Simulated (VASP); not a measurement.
# Mg (Magnesium): structure and properties in VASP, part 5 of 5

Aim: relax Mg (Magnesium) with PBE + D3(BJ), compute its properties on that cell and hold them against experiment. The start is a cell from a database of measured crystal structures.

VASP 6.6.1; PBE with D3(BJ); plane waves and PAW (Mg).

So far. Step 15 (Fit for PBE + D3(BJ)): The fitted volume lies -0.08 % from the relaxed one. Step 16 (Zone-centre phonons (PBE + D3(BJ))): The three acoustic modes come out at zero, and all others are real. By the characters of their eigenvectors the optical modes sort into (cm⁻¹) Raman active: E2g 126; silent: Bg 260. B labels carry no number here, since it depends on the setting of the axes. With a centre of inversion no mode is active in both. The relaxed cell has a = 3.107, c = 5.196 Å (conventional setting).

### 17. Optical spectrum (PBE + D3(BJ))

LOPTICS sums transitions from filled to empty bands. The mesh is finer than in the run before. NBANDS is raised for it.

Contents of INCAR:

```
SYSTEM = Mg
PREC = Accurate
ENCUT = 400
EDIFF = 1E-06
NELM = 100
ISMEAR = 1
SIGMA = 0.2
LREAL = .FALSE.
ALGO = Normal
GGA = PE
IVDW = 12
NBANDS = 18
LORBIT = 11
LWAVE = .FALSE.
LCHARG = .FALSE.
KPAR = 2
LOPTICS = .TRUE.
NEDOS = 1500
CSHIFT = 0.1
```

Contents of POSCAR:

```
Mg
1.0
    3.1073943345      0.0000000000      0.0000000000
   -1.5536971672      2.6910824333      0.0000000000
    0.0000000000      0.0000000000      5.1960078303
Mg
2
Direct
    0.3333333333      0.6666666667      0.2500000000
    0.6666666667      0.3333333333      0.7500000000
```

Contents of KPOINTS:

```
Automatic mesh
0
Gamma
15 15 8
0 0 0
```

The projector-augmented-wave data sets are Mg (PBE family, release 64).

Launch:

```console
> mpirun -np 2 vasp_std
```

Output:

```text
[... set-up lines as in an earlier step ...]
 entering main loop
       N       E                     dE             d eps       ncg     rms          rms(c)
DAV:   1     0.180086336916E+01    0.18009E+01   -0.10590E+03  4860   0.129E+02
DAV:   2    -0.293436357372E+01   -0.47352E+01   -0.46238E+01  6434   0.266E+01
DAV:   3    -0.300304369864E+01   -0.68680E-01   -0.68398E-01  6012   0.220E+00
DAV:   4    -0.300323792578E+01   -0.19423E-03   -0.19421E-03  6118   0.126E-01
DAV:   5    -0.300323915330E+01   -0.12275E-05   -0.12273E-05  5830   0.103E-02    0.953E-01
DAV:   6    -0.299675854584E+01    0.64806E-02   -0.45627E-04  5588   0.811E-02    0.610E-01
DAV:   7    -0.298932778435E+01    0.74308E-02   -0.16744E-03  5158   0.140E-01    0.327E-02
DAV:   8    -0.298933668559E+01   -0.89012E-05   -0.18262E-05  6450   0.124E-02    0.747E-03
DAV:   9    -0.298933563019E+01    0.10554E-05   -0.10587E-06  5518   0.265E-03    0.566E-04
DAV:  10    -0.298933547192E+01    0.15826E-06   -0.11961E-08  3352   0.296E-04
   1 F= -.35884735E+01 E0= -.35881930E+01  d E =-.841411E-03
 optical routines
 imaginary and real dielectric function
 recalculating local potential from charge density
 direction            1
 direction            2
 direction            3
```

It took 10 s on 2 MPI ranks of Intel Xeon 6975P-C (Granite Rapids), shared host; peak memory 0.42 GiB.

From OUTCAR (step 17):

```text
   k-points           NKPTS =    135   k-points in BZ     NKDIM =    135   number of bands    NBANDS=     18

   NELECT =       4.0000    total number of electrons

 E-fermi :   2.9204

 k-point     1 :       0.0000    0.0000    0.0000
  band No.  band energies     occupation
      1      -4.2446      2.00000
      2       0.9982      2.00000
      3       1.4130      2.00000
      4      14.5127      0.00000
      5      14.5127      0.00000
      6      14.8126      0.00000
      7      14.8126      0.00000
      8      14.8314      0.00000
    ...

 Edisp (eV)   -0.59914

  Total       0.18324     0.18324    -0.44740     0.00000     0.00000     0.00000
  in kB       6.75682     6.75682   -16.49720     0.00000     0.00000     0.00000
  external pressure =       -0.99 kB  Pullay stress =        0.00 kB

  FREE ENERGIE OF THE ION-ELECTRON SYSTEM (eV)
  ---------------------------------------------------
  free  energy   TOTEN  =        -3.5884734663 eV

  energy  without entropy=       -3.5876320551  energy(sigma->0) =       -3.58819300

 plasma frequency squared (from intraband transitions) (eV^2)
  --------------------------------------------------------------------------------------
      42.508       0.000       0.000
       0.000      42.508      -0.000
       0.000      -0.000      67.521

[... 9 parts as in an earlier step ...]

[... 8 further parts left out ...]
```

These are independent-particle spectra without excitons or local fields, and fine structure depends on the mesh and on CSHIFT. The intraband (Drude) part is not in this spectrum.

This step gave:

```yaml
bands: 18
irreducible_k_points: 135
free_energy_toten: -3.588 eV
energy_at_zero_smearing: -3.588 eV
fermi_energy: 2.920 eV
pressure: -0.09945 GPa
```

The imaginary dielectric function has structure finer than the step of the table below, so its rows give means over 1 eV, whole bins alone (the curve runs from 0 to 25.0 eV). Peaks (eV: height): xx 0.2: 193, 0.7: 201; zz 0.4: 312.

Table of imaginary dielectric function by photon energy; means over each step:

```csv
photon energy (eV),xx,zz
1,85.6,83.3
2,10.7,6.85
3,2.64,2.39
4,0.952,0.662
5,0.403,0.354
6,0.239,0.198
7,0.181,0.118
8,0.129,0.101
9,0.0911,0.0635
10,0.0683,0.0445
11,0.0560,0.0498
12,0.0451,0.0345
13,0.0343,0.0330
14,0.0297,0.0256
15,0.0250,0.0230
16,0.0241,0.0240
17,0.0226,0.0179
18,0.0189,0.0179
```

The real dielectric function by photon energy:

```csv
photon energy (eV),xx,zz
0,343,250
1,-82.5,-80.7
2,-21.1,-18.8
3,-8.47,-8.11
4,-3.97,-3.75
5,-2.11,-1.96
6,-1.17,-1.14
7,-0.654,-0.601
8,-0.236,-0.201
9,7.2e-4,0.0510
10,0.192,0.242
11,0.328,0.355
12,0.441,0.469
13,0.536,0.549
14,0.591,0.608
15,0.642,0.660
16,0.687,0.693
17,0.720,0.732
18,0.754,0.761
19,0.775,0.782
20,0.796,0.805
21,0.815,0.817
22,0.829,0.832
23,0.845,0.849
24,0.851,0.857
```

### 18. Outcome

```yaml
relaxed_volume: 21.73 Å³/atom
relaxed_conventional_cell_a_b_c: 3.107, 3.107, 5.196 Å; angles 90.0, 90.0, 120.0°
space_group_after_relaxing_within_0p02_a: P6_3/mmc (No. 194)
band_gap: none, a metal
dos_at_the_fermi_level: 0.660 states/eV/cell
bulk_modulus_from_the_fit: 40.3 GPa
volume_from_the_fit: 21.7 Å³/atom
highest_zone_centre_mode: 260 cm⁻¹
```

In words: With PBE + D3(BJ), Mg (Magnesium) relaxes to 21.73 Å³/atom in space group P6_3/mmc (held by the symmetry of the run), comes out as a metal and has a bulk modulus of 40.3 GPa at fixed shape and positions, an upper bound. Against the listed cell the volume lies -6.5 % (a -3.2 %, c -0.3 %). Bands along the symmetry lines (PBE + D3(BJ)): Of the bands kept, 4 cross the Fermi level on this path. Zone-centre phonons (PBE + D3(BJ)): The highest mode in this list at Γ lies at 259.7 cm⁻¹. The k-sampling is coarse for a metal, so the Fermi level, pressures and the shape of the cell carry errors. Modes at Γ alone can't show that the crystal is stable at other wave vectors. No search among competing phases was made. All values are for a static lattice at zero temperature.

Computed beside measured:

| quantity | measured | PBE with D3(BJ) |
| --- | --- | --- |
| lattice constant c (Å) | 5.213 | 5.196 (-0.3 %) |

Measured values from pmc:8911465 (2022).

How well it matches: The lattice constant c is off by -0.3 %: good agreement. The grades are ours: good and fair within 0.8 and 2 % for the lattice constant c. Zero-point motion and thermal expansion are not in the computed lattice constants.

[Lines on the potential files, build, host, timing and source positions are cut from VASP's logs without a mark.]

[Logs are printed without paths, hosts, clocks, repeated set-up lines and the standing remarks that a program may print on its own settings, such as how far it seeks lower states.]

[Hosts, paths, dates, database ids (printed as entryN), source tags and the programs' standing remarks are cut or masked in the printed files.]

[A measured line is paired with the nearest computed mode of its activity, which favours agreement.]

[In band tables of VASP the shares of atoms and orbitals are scaled to a sum of 1 inside the atoms' spheres.]
